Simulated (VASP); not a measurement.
# Be3Fe (Pm-3m) in VASP: further runs

The runs below take Be3Fe through single point, with PBEsol+D3(BJ).

Everything below comes from runs of VASP 6.6.1. Logs are shortened: lines on timing, memory, paths and dates and some standing lists are left out, and cuts for length are marked.

## (1) The cell of the first run

The structure is cubic, space group Pm-3m (No. 221). The conventional cell has a = 3.239 Å, b = 3.239 Å, c = 3.239 Å, α = 90.00°, β = 90.00°, γ = 90.00°. Be (site symmetry 4/mmm) has 8 Be at 2.29 Å and 4 Fe at 2.29 Å within 3.0 Å. Fe (site symmetry m-3m) has 12 Be at 2.29 Å within 3.0 Å.

## (2) Single point, PBEsol+D3(BJ), collinear spin, ferromagnetic start

The input, INCAR:

```
SYSTEM = Be3Fe
PREC = Accurate
ENCUT = 520
EDIFF = 1E-7
ISMEAR = -1
SIGMA = 0.1
LREAL = .FALSE.
LASPH = .TRUE.
NELM = 150
ALGO = Normal
ISIF = 2
LWAVE = .FALSE.
LCHARG = .TRUE.
ISPIN = 2
MAGMOM = 0.01 0.01 0.01 2.1
LORBIT = 11
NUPDOWN = 2.1
LMAXMIX = 4
GGA = PS
IVDW = 12
LELF = .TRUE.
LVHAR = .TRUE.
NBANDS = 19
```

The input, KPOINTS:

```
regular mesh
0
G
  8 8 8
  0 0 0
```

The input, POSCAR:

```
Be3Fe
1.0
    3.2390011100      0.0000000000      0.0000000000
    0.0000000000      3.2390011100      0.0000000000
    0.0000000000      0.0000000000      3.2390011100
Be Fe
3 1
Direct
    0.0000000000      0.5000000000      0.5000000000
    0.5000000000      0.0000000000      0.5000000000
    0.5000000000      0.5000000000      0.0000000000
    0.0000000000      0.0000000000      0.0000000000
```

Potentials or basis: VASP PAW PBE potentials, release 64 (Be, Fe).

Started as:

```bash
$ cat potpaw_PBE.64/Be/POTCAR potpaw_PBE.64/Fe/POTCAR > POTCAR
$ mpirun -np 1 vasp_std > vasp.out
```

OUTCAR:

```text
SYSTEM = Be3Fe
   PREC = Accurate
   ENCUT = 520
   EDIFF = 1E-7
   ISMEAR = -1
   LREAL = .FALSE.
   LASPH = .TRUE.
   NELM = 150
   ISIF = 2
   ISPIN = 2
   LORBIT = 11
   NUPDOWN = 2.1
   GGA = PS
   IVDW = 12
 IVDW          = 12

 ion  position               nearest neighbor table
   1  0.000  0.500  0.500-   2 2.29   3 2.29   4 2.29   3 2.29   4 2.29   2 2.29   4 2.29   4 2.29
                             2 2.29   3 2.29   3 2.29   2 2.29
   2  0.500  0.000  0.500-   1 2.29   3 2.29   4 2.29   3 2.29   4 2.29   1 2.29   3 2.29   3 2.29
                             1 2.29   4 2.29   4 2.29   1 2.29
   3  0.500  0.500  0.000-   1 2.29   2 2.29   4 2.29   1 2.29   2 2.29   2 2.29   4 2.29   2 2.29
                             1 2.29   4 2.29   1 2.29   4 2.29
   4  0.000  0.000  0.000-   1 2.29   2 2.29   3 2.29   1 2.29   2 2.29   1 2.29   3 2.29   1 2.29
                             2 2.29   3 2.29   2 2.29   3 2.29

  LATTYP: Found a simple cubic cell.
 ALAT       =     3.2390011100

  Lattice vectors:

 A1 = (   3.2390011100,   0.0000000000,   0.0000000000)
 A2 = (   0.0000000000,   3.2390011100,   0.0000000000)
 A3 = (   0.0000000000,   0.0000000000,   3.2390011100)

Analysis of symmetry for initial positions (statically):
=====================================================================
 Subroutine PRICEL returns:
 Original cell was already a primitive cell.

 Routine SETGRP: Setting up the symmetry group for a
 simple cubic supercell.

 Subroutine GETGRP returns: Found 48 space group operations
 (whereof 48 operations were pure point group operations)
 out of a pool of 48 trial point group operations.

The static configuration has the point symmetry O_h .

Analysis of symmetry for dynamics (positions and initial velocities):
=====================================================================
 Subroutine PRICEL returns:
 Original cell was already a primitive cell.

 Routine SETGRP: Setting up the symmetry group for a
 simple cubic supercell.

 Subroutine GETGRP returns: Found 48 space group operations
 (whereof 48 operations were pure point group operations)
 out of a pool of 48 trial point group operations.

The dynamic configuration has the point symmetry O_h .

Analysis of structural, dynamic, and magnetic symmetry:
=====================================================================
 Subroutine PRICEL returns:
 Original cell was already a primitive cell.

 Routine SETGRP: Setting up the symmetry group for a
 simple cubic supercell.

 Subroutine GETGRP returns: Found 48 space group operations
 (whereof 48 operations were pure point group operations)
 out of a pool of 48 trial point group operations.

The overall configuration has the point symmetry O_h .

 Subroutine INISYM returns: Found 48 space group operations
 (whereof 48 operations are pure point group operations),
 and found     1 'primitive' translations

----------------------------------------------------------------------------------------

                                     Primitive cell

  volume of cell :      33.9808

  direct lattice vectors                    reciprocal lattice vectors
     3.239001110  0.000000000  0.000000000     0.308737159  0.000000000  0.000000000
     0.000000000  3.239001110  0.000000000     0.000000000  0.308737159  0.000000000
     0.000000000  0.000000000  3.239001110     0.000000000  0.000000000  0.308737159

  length of vectors
     3.239001110  3.239001110  3.239001110     0.308737159  0.308737159  0.308737159

  position of ions in fractional coordinates (direct lattice)
     0.000000000  0.500000000  0.500000000
     0.500000000  0.000000000  0.500000000
     0.500000000  0.500000000  0.000000000
     0.000000000  0.000000000  0.000000000

  ion indices of the primitive-cell ions
   primitive index   ion index
                 1           1
                 2           2
                 3           3
                 4           4

----------------------------------------------------------------------------------------

 KPOINTS: regular mesh

Automatic generation of k-mesh.
 Grid dimensions read from file:
 generate k-points for:    8    8    8

 Generating k-lattice:

  Cartesian coordinates                     Fractional coordinates (reciprocal lattice)
     0.038592145  0.000000000  0.000000000     0.125000000  0.000000000  0.000000000
     0.000000000  0.038592145  0.000000000     0.000000000  0.125000000  0.000000000
     0.000000000  0.000000000  0.038592145     0.000000000  0.000000000  0.125000000

  Length of vectors
     0.038592145  0.038592145  0.038592145

  Shift w.r.t. Gamma in fractional coordinates (k-lattice)
     0.000000000  0.000000000  0.000000000

 Subroutine IBZKPT returns following result:
 ===========================================

 Found     35 irreducible k-points:

 Following reciprocal coordinates:
            Coordinates               Weight
  0.000000  0.000000  0.000000      1.000000
  0.125000  0.000000  0.000000      6.000000
  0.250000  0.000000  0.000000      6.000000
  0.375000  0.000000  0.000000      6.000000
  0.500000  0.000000  0.000000      3.000000
  0.125000  0.125000  0.000000     12.000000
[... 16 lines left out ...]
  0.375000  0.375000  0.125000     24.000000
  0.500000  0.375000  0.125000     24.000000
 [... further k-points ...]
   k-points           NKPTS =     35   k-points in BZ     NKDIM =     35   number of bands    NBANDS=     19
   number of dos      NEDOS =    301   number of ions     NIONS =      4
   total plane-waves  NPLWV =  13824
   dimension x,y,z NGX =    24 NGY =   24 NGZ =   24
   dimension x,y,z NGXF=    48 NGYF=   48 NGZF=   48
   ions per type =               3   1
   NGX,Y,Z   is equivalent  to a cutoff of  12.32, 12.32, 12.32 a.u.
   NGXF,Y,Z  is equivalent  to a cutoff of  24.64, 24.64, 24.64 a.u.
 SYSTEM =  Be3Fe
   PREC   = accura    normal or accurate (medium, high low for compatibility)
   ISTART =      0    job   : 0-new  1-cont  2-samecut
   ICHARG =      2    charge: 1-file 2-atom 10-const
   ISPIN  =      2    spin polarized calculation?
   LNONCOLLINEAR =      F non collinear calculations
   LSORBIT =      F    spin-orbit coupling
   LASPH  =      T    aspherical Exc in radial PAW
   ENCUT  =  520.0 eV  38.22 Ry    6.18 a.u.   6.02  6.02  6.02*2*pi/ulx,y,z
   NELM   =    150;   NELMIN=  2; NELMDL= -5     # of ELM steps
   EDIFF  = 0.1E-06   stopping-criterion for ELM
   LREAL  =      F    real-space projection
   EDIFFG = 0.1E-05   stopping-criterion for IOM
   NSW    =      0    number of steps for IOM
   IBRION =     -1    ionic relax: 0-MD 1-quasi-New 2-CG
   NFREE  =      0    steps in history (QN), initial steepest desc. (CG)
   ISIF   =      2    stress and relaxation
   ISYM   =      2    0-nonsym 1-usesym 2-fastsym
   POTIM  = 0.5000    time-step for ionic-motion
   TEBEG  =    0.0;   TEEND  =   0.0 temperature during run
   PSTRESS=    0.0 pullay stress
   NELECT =      14.0000    total number of electrons
   NUPDOWN=       2.1000    fix difference up-down
   EMIN   =  10.00;   EMAX   =-10.00  energy-range for DOS
   EFERMI =   0.00;   METHOD = LEGACY
   ISMEAR =    -1;   SIGMA  =   0.10  broadening in eV -4-tet -1-fermi 0-gaus
   EFERMI_NEDOS =   21; number of points for ismear=-14 and -15
   IALGO  =     38    algorithm
   IMIX   =      4    mixing-type and parameters
     AMIX     =   0.40;   BMIX     =  1.00
     AMIX_MAG =   1.60;   BMIX_MAG =  1.00
  volume/ion in A,a.u.               =       8.50        57.33
  Fermi-wavevector in a.u.,A,eV,Ry     =   1.218166  2.302000 20.190066  1.483928
  Thomas-Fermi vector in A             =   2.353462
   LORBIT       =     11    0 simple, 1 ext, 2 COOP (PROOUT), +10 PAW based schemes
   GGA     = PS    functional components
   LHFCALC =     F    Hartree Fock is set to
   AEXX    =    0.0000 exact exchange contribution
   IVDW    =    12    specifies the selected vdW correction
   LEPSILON=     F    determine dielectric tensor
   LRPA    =     F    only Hartree local field effects (RPA)
 spin polarized calculation
  energy-cutoff  :      520.00
  volume of cell :       33.98
 maximum number of plane-waves:       932
   NGX = 13   NGY = 13   NGZ = 13

 number of electron      14.0000002 magnetization       2.1000008

 Free energy of the ion-electron system (eV)
  ---------------------------------------------------
  ext. energy  EPLUGINS =         0.00000000
  ---------------------------------------------------
  free energy    TOTEN  =       -21.65818101 eV

  energy without entropy =      -21.62063339  energy(sigma->0) =      -21.63940720

 E-fermi :   5.9819     XC(G=0): -11.5861

 val. band max:        6.8057509806   @ k =   0.1250   0.1250   0.0000
 cond. band min:       5.9988315271   @ k =   0.1250   0.0000   0.0000
 fundamental gap:     -0.8069194535
 Fermi energy:         6.8115140559

 spin component 1

 k-point     1 :       0.0000    0.0000    0.0000
  band No.  band energies     occupation
      1      -3.8375      1.00000
      2       2.8714      1.00000
      3       2.8714      1.00000
      4       4.6356      1.00000
      5       4.6356      1.00000
      6       4.6356      1.00000
[... 505 lines left out ...]
      6       3.7796      1.00000
[... 11 lines left out ...]
     18      22.5430      0.00000
     19      23.8279      0.00000

 [... further k-points ...]

 spin component 2

 k-point     1 :       0.0000    0.0000    0.0000
  band No.  band energies     occupation
      1      -3.6463      1.00000
      2       4.5299      1.00000
      3       4.5301      1.00000
      4       5.9404      0.60226
      5       5.9404      0.60226
      6       5.9404      0.60226
[... 505 lines left out ...]
      6       5.0280      0.99993
[... 11 lines left out ...]
     18      22.6721      0.00000
     19      24.3802      0.00000

 [... further k-points ...]

------------------------ aborting loop because EDIFF is reached ----------------------------------------

 Edisp (eV)   -1.17584

 E8    (eV) :    -0.6994

  FORCE on cell =-STRESS in cart. coord.  units (eV):
  Direction    XX          YY          ZZ          XY          YZ          ZX
  --------------------------------------------------------------------------------------
  -------------------------------------------------------------------------------------
  Total      -1.19250    -1.19250    -1.19250    -0.00000    -0.00000     0.00000
  in kB     -56.22566   -56.22566   -56.22566    -0.00000    -0.00000     0.00000
  external pressure =      -56.23 kB  Pullay stress =        0.00 kB

 VOLUME and BASIS-vectors are now :
 -----------------------------------------------------------------------------
  energy-cutoff  :      520.00
  volume of cell :       33.98
      direct lattice vectors                 reciprocal lattice vectors
     3.239001110  0.000000000  0.000000000     0.308737159  0.000000000  0.000000000
     0.000000000  3.239001110  0.000000000     0.000000000  0.308737159  0.000000000
     0.000000000  0.000000000  3.239001110     0.000000000  0.000000000  0.308737159

 POSITION                                       TOTAL-FORCE (eV/Angst)
 -----------------------------------------------------------------------------------
      0.00000      1.61950      1.61950         0.000000      0.000000      0.000000
      1.61950      0.00000      1.61950         0.000000      0.000000      0.000000
      1.61950      1.61950      0.00000         0.000000      0.000000      0.000000
      0.00000      0.00000      0.00000         0.000000      0.000000      0.000000
 -----------------------------------------------------------------------------------
    total drift:                               -0.000000      0.000000      0.000000

  FREE ENERGIE OF THE ION-ELECTRON SYSTEM (eV)
  ---------------------------------------------------
  free  energy   TOTEN  =       -22.8340219835 eV

  energy  without entropy=      -22.7964743609  energy(sigma->0) =      -22.81524817

 total charge

# of ion       s       p       d       tot
------------------------------------------
    1        0.443   0.741   0.000   1.184
    2        0.443   0.741   0.000   1.184
    3        0.443   0.741   0.000   1.184
    4        0.477   0.612   6.399   7.489
--------------------------------------------------
tot          1.806   2.835   6.399  11.040

 magnetization (x)

# of ion       s       p       d       tot
------------------------------------------
    1       -0.009   0.015   0.000   0.007
    2       -0.009   0.015   0.000   0.007
    3       -0.009   0.015   0.000   0.007
    4        0.041   0.035   1.901   1.978
--------------------------------------------------
tot          0.016   0.081   1.901   1.998
```

It used 71 s of CPU time on 1 thread of AMD EPYC 7R13 Processor (Zen 3), with other jobs on the host.

What came out:

```
Free energy                                           : -22.8340 eV
Pressure                                              : -5.6 GPa
Net moment                                            : 2.10 μB per cell
Site moments                                          : Be +0.01; Fe +1.98 μB
Valence electrons inside the program's atomic spheres : Be 1.18; Fe 7.49
Dispersion energy per atom                            : -0.294 eV
```

Caveat: the cell stands under tension; the PAW data sets were made with another functional, which shifts forces and pressure a little; the total moment is fixed, so each spin has its own Fermi level.

## (3) Single point, PBEsol+D3(BJ), collinear spin, ferromagnetic start

The input, INCAR:

```
PREC = Accurate
ENCUT = 520
EDIFF = 1E-7
ISMEAR = -1
SIGMA = 0.1
LREAL = False
LASPH = True
NELM = 150
ALGO = Normal
ISIF = 2
LWAVE = False
LCHARG = False
ISPIN = 2
MAGMOM = 0.06 0.06 0.06 2.56
LORBIT = 11
NUPDOWN = 2.8
LMAXMIX = 4
GGA = PS
IVDW = 12
NBANDS = 19
```

The input, KPOINTS:

```
Automatic mesh
0
Gamma
  8 8 8
```

POSCAR is that of step 2.

Potentials or basis: VASP PAW PBE potentials, release 64 (Be, Fe).

Started as:

```bash
$ cat potpaw_PBE.64/Be/POTCAR potpaw_PBE.64/Fe/POTCAR > POTCAR
$ mpirun -np 1 vasp_std > vasp.out
```

It used 80 s of CPU time on 1 thread of AMD EPYC 7R13 Processor (Zen 3), on a shared host.

It converged, with:

| Quantity | Value |
| --- | --- |
| Free energy | -22.3726 eV |
| Pressure | -0.9 GPa |
| Net moment | 2.80 μB per cell |
| Site moments | Be +0.05; Fe +2.44 μB |
| Valence electrons inside the program's atomic spheres | Be 1.19; Fe 7.45 |
| Dispersion energy per atom | -0.294 eV |

Caveat: the PAW data sets were made with another functional, which shifts forces and pressure a little; the total moment is fixed, so each spin has its own Fermi level.

[end of part 1 of 2]
